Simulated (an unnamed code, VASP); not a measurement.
# BiTeBr in two plane-wave programs

Wanted: the spread between two codes on one cell, functional and k mesh. The cell comes out of the VASP series on this material, whose earlier steps may have relaxed, scaled or displaced it; both programs get it as it stands.

Method: plane waves, with VASP 6.6.1 beside it; relaxation of cell and atoms at LDA and relaxation of cell and atoms at PBE, in the unnamed code.

## Step 1: The structure

The structure is trigonal, space group P3m1 (No. 156). Conventional cell: a = 4.235 Å, b = 4.235 Å, c = 6.301 Å, α = 90.00°, β = 90.00°, γ = 120.00°. Bi has 3 Te at 3.00 Å and 3 Br at 3.07 Å nearest. Nearest to Te lie 3 Bi at 3.00 Å. Br has 3 Bi at 3.07 Å nearest. Farther neighbours and most contacts between anions are not listed.

## Step 2: VASP: relaxation of cell and atoms, LDA

The relaxed volume is the usual yardstick between codes: its relative difference is about their pressure difference at one cell divided by the bulk modulus.

Lines of VASP's logs that name or quote its potential files are left out.

Contents of INCAR:

```
SYSTEM = BiTeBr
PREC = Accurate
ENCUT = 450
EDIFF = 1E-06
NELM = 100
ISMEAR = 0
SIGMA = 0.03
LREAL = .FALSE.
ALGO = Normal
GGA = CA
NBANDS = 20
LORBIT = 11
LWAVE = .FALSE.
LCHARG = .FALSE.
KPAR = 2
IBRION = 2
NSW = 50
ISIF = 3
EDIFFG = -0.004
```

Contents of POSCAR:

```
BiTeBr
1.0
    4.2345171860      0.0000000000      0.0000000000
   -2.1172585930      3.6671994558      0.0000000000
    0.0000000000      0.0000000000      6.3005359058
Bi Te Br
1 1 1
Direct
    0.0000000000      0.0000000000      0.0065276541
    0.3333333333      0.6666666667      0.2815739778
    0.6666666667      0.3333333333      0.7118983681
```

Contents of KPOINTS:

```
Automatic mesh
0
Gamma
6 6 4
0 0 0
```

PAW data sets: Bi_d, Te and Br (LDA family, release 64).

On the command line:

```
$ mpirun -np 2 vasp_std
```

Numbers of over 12 decimals in the logs are rounded to 6 here.

The program printed:

```text
[banner, memory and clock lines left out]
running    2 mpi-ranks, on    1 nodes
 distrk:  each k-point on    1 cores,    2 groups
 distr:  one band on    1 cores,    1 groups

 POSCAR found type information on POSCAR BiTeBr
 POSCAR found :  3 types and       3 ions
 LDA part: xc-table for (Slater(with rela. corr.)+CA(PZ))
 , standard interpolation
 POSCAR, INCAR and KPOINTS ok, starting setup
 FFT: planning ... GRIDC
 FFT: planning ... GRID_SOFT
 FFT: planning ... GRID
 WAVECAR not read
 entering main loop
       N       E                     dE             d eps       ncg     rms          rms(c)
DAV:   1     0.219389542416E+03    0.21939E+03   -0.11935E+04   968   0.119E+03
DAV:   2     0.780673736601E+01   -0.21158E+03   -0.20517E+03  1120   0.311E+02
DAV:   3    -0.115052069649E+02   -0.19312E+02   -0.19045E+02  1164   0.103E+02
DAV:   4    -0.121044097914E+02   -0.59920E+00   -0.59838E+00  1104   0.213E+01
DAV:   5    -0.121284292608E+02   -0.24019E-01   -0.24018E-01  1348   0.409E+00    0.594E+00
DAV:   6    -0.118677011386E+02    0.26073E+00   -0.79431E-01  1132   0.514E+00    0.409E+00
DAV:   7    -0.118603251909E+02    0.73759E-02   -0.19068E-01  1148   0.201E+00    0.138E+00
DAV:   8    -0.118572543471E+02    0.30708E-02   -0.16057E-02  1104   0.841E-01    0.464E-01
DAV:   9    -0.118572053819E+02    0.48965E-04   -0.26296E-03  1116   0.325E-01    0.104E-01
DAV:  10    -0.118571799774E+02    0.25405E-04   -0.18145E-04  1316   0.804E-02    0.616E-02
DAV:  11    -0.118571880472E+02   -0.80698E-05   -0.48571E-05  1120   0.344E-02    0.203E-02
DAV:  12    -0.118571871864E+02    0.86074E-06   -0.34123E-06   988   0.119E-02
   1 F= -.11857187E+02 E0= -.11857187E+02  d E =-.118572E+02
[...]
2 F= -.11857190E+02 E0= -.11857190E+02  d E =-.301560E-05
[...]
3 F= -.11857192E+02 E0= -.11857192E+02  d E =-.471101E-05
 curvature:  -1.95 expect dE=-0.160E-04 dE for cont linesearch -0.824E-06
 ZBRENT: interpolating
 opt :   3.0200  next Energy=   -11.857192 (dE=-0.528E-05)
 bond charge predicted
       N       E                     dE             d eps       ncg     rms          rms(c)
DAV:   1    -0.118571955777E+02   -0.36526E-05   -0.39417E-04  1024   0.122E-01    0.112E-02
DAV:   2    -0.118571938749E+02    0.17028E-05   -0.18992E-05  1284   0.441E-02    0.648E-03
DAV:   3    -0.118571927238E+02    0.11511E-05   -0.12357E-06   772   0.136E-02    0.298E-03
DAV:   4    -0.118571925568E+02    0.16694E-06   -0.96085E-07   532   0.859E-03
   4 F= -.11857193E+02 E0= -.11857193E+02  d E =-.537040E-05
 curvature:  -1.36 expect dE=-0.740E-05 dE for cont linesearch -0.805E-07
 trial: gam= 1.47761 g(F)=  0.981E-06 g(S)=  0.447E-05 ort =-0.488E-06 (trialstep = 0.441E+00)
 search vector abs. value=  0.128E-04
 reached required accuracy - stopping structural energy minimisation
```

From OUTCAR (step 2):

```text
ion  position               nearest neighbor table
   1  0.000  0.000  0.007-   2 3.00   2 3.00   2 3.00   3 3.07   3 3.07   3 3.07
   2  0.333  0.667  0.282-   1 3.00   1 3.00   1 3.00
   3  0.667  0.333  0.712-   1 3.07   1 3.07   1 3.07

  LATTYP: Found a hexagonal cell.
 ALAT       =     4.2345171860
 C/A-ratio  =     1.4878994769

 Subroutine GETGRP returns: Found  6 space group operations
 (whereof  6 operations were pure point group operations)

The static configuration has the point symmetry C_3v.

 Found     24 irreducible k-points:

   k-points           NKPTS =     24   k-points in BZ     NKDIM =     24   number of bands    NBANDS=     20

   dimension x,y,z NGX =    30 NGY =   30 NGZ =   48
   dimension x,y,z NGXF=    60 NGYF=   60 NGZF=   96

   ENCUT  =  450.0 eV  33.07 Ry    5.75 a.u.   7.32  7.32 10.90*2*pi/ulx,y,z

   NELECT =      28.0000    total number of electrons

 k-points in reciprocal lattice and weights: Automatic mesh
   0.00000000  0.00000000  0.00000000       0.007
   0.16666667  0.00000000  0.00000000       0.042
   0.33333333  0.00000000  0.00000000       0.042
   0.50000000 -0.00000000  0.00000000       0.021
   0.16666667  0.16666667  0.00000000       0.042
   0.33333333  0.16666667  0.00000000       0.083
   0.33333333  0.33333333  0.00000000       0.014
   0.00000000  0.00000000  0.25000000       0.014
   0.16666667  0.00000000  0.25000000       0.042
[...]
0.33333333  0.16666667  0.50000000       0.083
   0.33333333  0.33333333  0.50000000       0.014

 average (electrostatic) potential at core
       1-106.5863       2 -90.3312       3 -66.9602

 E-fermi :   4.5183

 k-point     1 :       0.0000    0.0000    0.0000
  band No.  band energies     occupation
    ...
     10       2.1398      2.00000
     11       2.1398      2.00000
     12       3.2865      2.00000
     13       3.4474      2.00000
     14       3.4474      2.00000
     15       5.8537      0.00000
     16       6.5986      0.00000
     17       6.5986      0.00000
     18      10.6659      0.00000
     19      11.1552      0.00000
    ...

 k-point     2 :       0.1667    0.0000    0.0000
  band No.  band energies     occupation
    ...
     10       1.6181      2.00000
     11       1.8074      2.00000
     12       3.3911      2.00000
     13       3.4165      2.00000
     14       3.8526      2.00000
     15       5.9339      0.00000
     16       6.7202      0.00000
     17       6.7942      0.00000
     18       9.9282      0.00000
     19      10.9188      0.00000
    ...

 k-point     3 :       0.3333    0.0000    0.0000
  band No.  band energies     occupation
    ...
     10       0.7715      2.00000
     11       1.2976      2.00000
     12       2.4141      2.00000
     13       3.2927      2.00000
     14       3.8010      2.00000
     15       5.9280      0.00000
     16       6.9397      0.00000
     17       7.7904      0.00000
     18       8.8576      0.00000
     19      11.6036      0.00000
    ...

  Total        0.0083839      0.0083839      0.0117154     -0.0000000      0.0000000      0.0000000
  in kB        0.1372913      0.1372913      0.1918465     -0.0000000      0.0000000      0.0000000
  external PRESSURE =       0.1554764 kB  Pullay stress =       0.0000000 kB

  energy-cutoff  :      450.00
  volume of cell :       97.84
      direct lattice vectors                 reciprocal lattice vectors
     4.233462390  0.000000000  0.000000000     0.236213271  0.136377796  0.000000000
    -2.116731195  3.666285976 -0.000000000    -0.000000000  0.272755591  0.000000000
     0.000000000  0.000000000  6.303642617    -0.000000000  0.000000000  0.158638435

 POSITION                                       TOTAL-FORCE (eV/Angst)
 -----------------------------------------------------------------------------------
      0.00000      0.00000      0.04168        -0.000000      0.000000     -0.003674
     -0.00000      2.44419      1.77433         0.000000     -0.000000      0.002040
      2.11673      1.22210      4.48763        -0.000000      0.000000      0.001634
 -----------------------------------------------------------------------------------
    total drift:                                0.000000      0.000000      0.001212

  FREE ENERGIE OF THE ION-ELECTRON SYSTEM (eV)
  ---------------------------------------------------
  free  energy   TOTEN  =       -11.8571925568 eV

  energy  without entropy=      -11.8571925568  energy(sigma->0) =      -11.85719256

 reached required accuracy - stopping structural energy minimisation

 total charge
# of ion       s       p       d       tot
------------------------------------------
    1        1.618   1.115   9.953  12.687
    2        1.412   1.929   0.027   3.368
    3        1.625   3.189   0.015   4.828
--------------------------------------------------
tot          4.655   6.233   9.995  20.883

[... 3 further parts left out ...]
```

CONTCAR:

```
BiTeBr
   1.00000000000000
     4.2334623904199162    0.0000000000000000    0.0000000000000000
    -2.1167311952099581    3.6662859760318760   -0.0000000000000000
     0.0000000000000000    0.0000000000000000    6.3036426168346846
  Bi              Te              Br
     1     1     1
Direct
     0.0000000000000000    0.0000000000000000    0.0066121310428220
     0.3333333332999970    0.6666666667000030    0.2814766287379994
     0.6666666667000030    0.3333333332999970    0.7119112402191786
```

The gap is read on the k-mesh alone, so it is an upper bound where the band edges lie off the mesh. The run keeps the 6 symmetry operations of its start, so it cannot find a distortion of lower symmetry.

## Step 3: unnamed code: relaxation of cell and atoms, LDA

The unnamed code runs on its default PAW (the set named soft_2) files.

The same cell, functional (in two slightly different forms), mesh and smearing now go to the unnamed code, which takes its cutoff from its data sets.

Contents of input.yaml:

```yaml
crystal:
  lattice:
    - [4.234517186, 0.0, 0.0]
    - [-2.117258593, 3.6671994558, 0.0]
    - [0.0, 0.0, 6.3005359058]
  atoms:
    - { symbol: Bi, position: [0.0, 0.0, 0.0065276541] }
    - { symbol: Te, position: [0.3333333333, 0.6666666667, 0.2815739778] }
    - { symbol: Br, position: [0.6666666667, 0.3333333333, 0.7118983681] }
hamiltonian:
  xc: lda
  pseudopotentials: { kind: paw }
kpoints:
  mp_grid: { grid: [6, 6, 4] }
scf:
  occupations: { method: gaussian, width: 0.03 }
relax:
  f_tol: 0.01
  max_steps: 60
  cell: { stress_tol: 0.05 }
output:
  forces: true
  stress: true
```

On the command line:

```
$ dft run input.yaml --threads 4 --pin off --max-ram 9216MiB --backend cpu --events-out ev --progress --plain --runs-dir out
```

The program printed:

```text
Engine: dft, aarch64-unknown-linux-gnu
Pseudopotentials: kind: paw
Pseudopotential: Bi, paw, valence charge 15, recommended cutoff 420 eV (normal), Bi.paw
Pseudopotential: Te, paw, valence charge 16, recommended cutoff 420 eV (normal), Te.paw
Pseudopotential: Br, paw, valence charge 7, recommended cutoff 420 eV (normal), Br.paw
Functional definition: SPW92
  exchange = slater_x
  correlation = pw_c
Crystal: 3 atoms, lattice volume = 97.840 Å³
Basis set: ecut = 420 eV, 1911 PW (Γ)
Bands: 23, of which v1, the nominal top of the filled ones, is band 19 counted from 1 (18 counted from 0)
Symmetry: 6 space group operations
Space group: P3m1 (ITA 156), of the structure as read, at distance tolerance 4.6e-5 Å
k-points: 24 of 144 (time reversal used)
Non-local potential: Bi, projectors of the file, l = 0: 2, l = 1: 2, l = 2: 2, l = 3: 2
Non-local potential: Te, projectors of the file, l = 0: 2, l = 1: 2, l = 2: 2, l = 3: 2
Non-local potential: Br, projectors of the file, l = 0: 2, l = 1: 2, l = 2: 2
PAW form: soft (Blöchl's): semilocal exchange-correlation on the pseudo side does not see the compensation charge
PAW frozen core: Bi, regenerated for the run's functional, and the local potential with it (the file was generated under x = pbe(κ = 0.804, μ = 0.219515), c = pbe(β = 0.066725))
PAW frozen core: Te, regenerated for the run's functional, and the local potential with it (the file was generated under x = pbe(κ = 0.804, μ = 0.219515), c = pbe(β = 0.066725))
PAW frozen core: Br, regenerated for the run's functional, and the local potential with it (the file was generated under x = pbe(κ = 0.804, μ = 0.219515), c = pbe(β = 0.066725))
PAW one-centre angular grid: Bi, 590 points (default); XC on 64 Gauss nodes
PAW one-centre angular grid: Te, 590 points (default); XC on 64 Gauss nodes
PAW one-centre angular grid: Br, 110 points (default); XC on 64 Gauss nodes
Initial density: superposition of atomic densities (neutral atoms: chi_scale 0, normalization atom), corrected by the library's trained network
Initial wavefunctions: pseudopotential atomic-orbital guess
Functional: x = slater, c = lda
SCF iter   1: F=—  HF=-21608.272614 eV  |F-HF|=—  |Δ(HF+E_count)|=         —  Δρ=3.81e-3  dr2=9.10e-3  ethr=1.77e-3  ⟨swp⟩=7.5  Hψ=2932  notcnv=0
preconditioner: auto → Resta (q_TF=auto, 2.330 Å⁻¹)  ε∞=4.2  [insulator: Δε(μ)=0.881 eV  Ē_g=8.948 eV  σ=0.030 eV  W_gap=1.00  n_scr=22 (ndim 8)  ℏωp=15.9 eV  f_vac=0.030  D(μ)=0.00/eV (n_scr^D=0)  ε∞_Penn≈4.2]
SCF iter   2: F=—  HF=-21608.268854 eV  |F-HF|=—  |Δ(HF+E_count)|=   3.76e-3  Δρ=2.13e-3  dr2=2.37e-3  ethr=2.40e-5  ⟨swp⟩=2.4  Hψ=1108  notcnv=0
SCF iter   3: F=—  HF=-21608.268424 eV  |F-HF|=—  |Δ(HF+E_count)|=   4.31e-4  Δρ=4.07e-4  dr2=2.46e-4  ethr=6.25e-6  ⟨swp⟩=2.4  Hψ=1017  notcnv=0
SCF iter   4: F=—  HF=-21608.268380 eV  |F-HF|=—  |Δ(HF+E_count)|=   4.35e-5  Δρ=1.20e-4  dr2=2.14e-5  ethr=6.48e-7  ⟨swp⟩=2.3  Hψ=816  notcnv=0
SCF iter   5: F=—  HF=-21608.268376 eV  |F-HF|=—  |Δ(HF+E_count)|=   4.21e-6  Δρ=2.96e-5  dr2=1.47e-6  ethr=5.64e-8  ⟨swp⟩=3.0  Hψ=1001  notcnv=0
SCF iter   6: F=—  HF=-21608.268376 eV  |F-HF|=—  |Δ(HF+E_count)|=   3.23e-8  Δρ=1.31e-5  dr2=3.32e-7  ethr=3.87e-9  ⟨swp⟩=2.0  Hψ=1008  notcnv=0
SCF iter   7: F=-21608.268376 eV  HF=-21608.268376 eV  |F-HF|=4.01e-9  |Δ(HF+E_count)|=   3.45e-8  Δρ=3.62e-6  dr2=1.63e-8  ethr=2.63e-10  ⟨swp⟩=5.3  Hψ=2098  notcnv=0
SCF 1 converged in 7 iterations: F = -21608.268376 eV  dr2 = 1.63e-8
  greatest PAW one-centre occupation: 0.999 electrons in one spin orbital (limit 2), on the Te atom at site 1 (counted from 0), in its partial waves of l = 2
relax step   1: F+E_penalty+E_count = -21608.26837588 eV  Δ(F+E_penalty+E_count) = +0.000e0 eV  max|allowed force component| = 4.919e-2 eV/Å  Δτ_max = 0.0000 Å  P = -0.141 GPa  Ω = 97.840 Å³  (7 SCF iters, dr2 threshold 1.00e-7 eV, accepted)
[...]
relax step   2: F+E_penalty+E_count = -21608.26824388 eV  Δ(F+E_penalty+E_count) = +1.320e-4 eV  max|allowed force component| = 7.243e-2 eV/Å  Δτ_max = 0.0079 Å  P = +0.174 GPa  Ω = 97.536 Å³  energy of the carried Pulay correction = +5.783e-5 eV  (5 SCF iters, dr2 threshold 1.51e-7 eV, rejected (line search))
[...]
relax step   3: F+E_penalty+E_count = -21608.26860166 eV  Δ(F+E_penalty+E_count) = -2.258e-4 eV  max|allowed force component| = 1.749e-3 eV/Å  Δτ_max = 0.0033 Å  P = +0.008 GPa  Ω = 97.675 Å³  energy of the carried Pulay correction = +3.137e-5 eV  (8 SCF iters, accepted)
[...]
relax step   4: F+E_penalty+E_count = -21608.26856532 eV  Δ(F+E_penalty+E_count) = +3.634e-5 eV  max|allowed force component| = 1.743e-3 eV/Å  Δτ_max = 0.0000 Å  P = +0.008 GPa  Ω = 97.675 Å³  stress off target by 1.95e-2 GPa  SCF on the basis re-selected at this cell (its energy is not comparable with the rows above)  (5 SCF iters)
basis re-selected at this cell: Δ(F+E_penalty+E_count) = +3.634e-5 eV, ΔP = +0.000 GPa vs the last step (what re-selecting the basis moved, of the pressure what is left beyond the Pulay correction that the steps carried, after the strain that the cell walked since its last selection, with what the two solves' SCF thresholds leave and, on support functions, any second-order correction that the steps lacked; it is no m [...]
SCF converged after 5 iterations
Free energy (F): -21608.268565 eV
Harris-Foulkes:  -21608.268565 eV  (|F-HF|=1.09e-11)
Internal energy: -21608.268565 eV  (E = F + TS)
E sigma→0 (E₀):  -21608.268565 eV
Fermi energy:    7.499181 eV
--- Per-component energies (eV) ---
  E_band       = -421.117659
  E_kinetic    = 618.194244
  E_local      = -3442.054570  (includes V_loc(G=0)·N_el)
  E_nonlocal   = 332.374318
  E_hartree    = 1554.435651
  E_xc         = -536.323696
  E_vxc        = -355.194101  (∫ρ·V_xc dr)
  E_paw        = -17023.062642  (= ΣΔE_a)
  E_vpaw       = -683.308254  (= ΣTr[D̂ρ^β])
  E_aug_tail   = -0.000721  (compensation charges beyond the density's cutoff)
  E_ewald      = -3112.711437
  E_core_change = 0.880288  (= ΣΔE_core)
  E_smearing   = -0.000000  (= −TS)
  E_closure    = -0.000000  (closes the sum)
  Σ components = -21608.268565   (vs F -21608.268565, Δ=0.00e0)
--- Forces (eV/Å), atoms counted from 1 ---
  atom   1  Bi     0.00000000    -0.00000000     0.00087288
  atom   2  Te     0.00000000    -0.00000000    -0.00173891
  atom   3  Br     0.00000000     0.00000000     0.00087883
  max |Σ_I F_I| component: 1.28e-5 eV/Å
--- Stress (GPa, compression-positive) ---
        0.002603       0.000000      -0.000000
        0.000000       0.002603      -0.000000
        0.000000      -0.000000       0.019478
  P = ⅓ Tr σ = 0.0082 GPa (0.082 kbar)
--- Relaxed structure (3 steps of the walk, 2 accepted, 1 SCFs on fresh bases) ---
  F+E_penalty+E_count = -21608.26856532 eV   max|allowed force component| = 1.743e-3 eV/Å   (the final SCF, on the basis selected at the relaxed cell)
  cell:  # Å, volume = 97.6751 Å³
    - [4.231179, 0.0, 0.0]
    - [-2.115590, 3.664309, 0]
    - [0.0, 0, 6.299852]
  atoms:
    - { symbol: Bi, position: [0, 0, 0.00676086] }
    - { symbol: Te, position: [0.333333, 0.666667, 0.281052] }
    - { symbol: Br, position: [0.666667, 0.333333, 0.712188] }
```

Wall time 5.3 s (4 threads of Arm Neoverse V1, shared host); peak memory 0.39 GiB.

## Step 4: Side by side

Known differences besides the PAW data sets themselves: the two LDA forms differ slightly; both relaxations stop at a tolerance, which leaves soft axes loose, and VASP keeps its plane-wave basis; the data sets hold 38 valence electrons in the unnamed code (default PAW (the set named soft_2) files) and 28 in VASP; the cutoff is 420 eV in the unnamed code and 450 eV in VASP; the unnamed code makes its cores anew for this functional, VASP keeps those of its LDA data sets; the unnamed code adds a Pulay correction to the stress that steers its cell, VASP none. Total energies have different zeros and are not compared.

Both answers:

```tsv
quantity	unnamed code	VASP	difference
volume (Å³)	97.68	97.84	-0.17 %
edge a after relaxation, in the typed setting (Å)	4.231	4.234	-0.05 %
edge c after relaxation, in the typed setting (Å)	6.300	6.304	-0.06 %
```

The walks stopped with 0.01 GPa left in the unnamed code and 0.02 GPa in VASP; each walk ends within a tolerance, so the volume difference is uncertain by about these residues over the bulk modulus, most in soft cells.

(Continued in part 2 of 2.)

[Lines on the potential files, build, host, timing and source positions are cut from VASP's logs without a mark.]

[Logs are printed without paths, hosts, clocks, repeated set-up lines and the standing remarks that a program may print on its own settings, such as how far it seeks lower states.]

[Hosts, paths, dates, database ids (printed as entryN), source tags and the programs' standing remarks are cut or masked in the printed files.]
